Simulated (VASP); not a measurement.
Data:

```cif
data_Hg4S4
_chemical_formula_sum 'Hg4 S4'
_space_group_name_H-M_alt 'F-43m'
_space_group_IT_number 216
_space_group_name_Hall 'F -4 2 3'
_cell_length_a 5.83053
_cell_length_b 5.83053
_cell_length_c 5.83053
_cell_angle_alpha 90.000
_cell_angle_beta 90.000
_cell_angle_gamma 90.000
loop_
_atom_site_label
_atom_site_type_symbol
_atom_site_symmetry_multiplicity
_atom_site_Wyckoff_symbol
_atom_site_fract_x
_atom_site_fract_y
_atom_site_fract_z
_atom_site_occupancy
Hg1 Hg 4 a 0.00000 0.00000 0.00000 1
S1 S 4 d 0.75000 0.75000 0.75000 1
```
(The calculation used a cell of 2 atoms; values per cell refer to that cell.)

Method: LDA (Ceperley-Alder, Perdew-Zunger), VASP's LDA PAW potentials (set 64) (plane waves; VASP 6.6.1). Run with 520 eV cut-off, 11×11×11 Γ-centred mesh, first-order Methfessel-Paxton smearing of 0.10 eV, potentials Hg S.

Give the energy at these volumes per atom, relative to the lowest: 23.28, 24.02, 24.76, 25.51, 26.25 Å³.

21.4, 5.1, 0.0, 4.2, 16.3 meV/atom. A third-order Birch-Murnaghan fit gives B0 = 66.8 GPa and B0′ = 4.9.

Measured: a 5.841 Å at 295 K (computed value off by -0.2 %), as given by Cardona et al., (2009), arXiv:0908.2634. The calculation is for a static lattice, while the measured a holds thermal and zero-point effects, which are part of the difference.

The compound is HgS in the zinc blende structure, metacinnabar; cinnabar is the stable form. It was relaxed first.
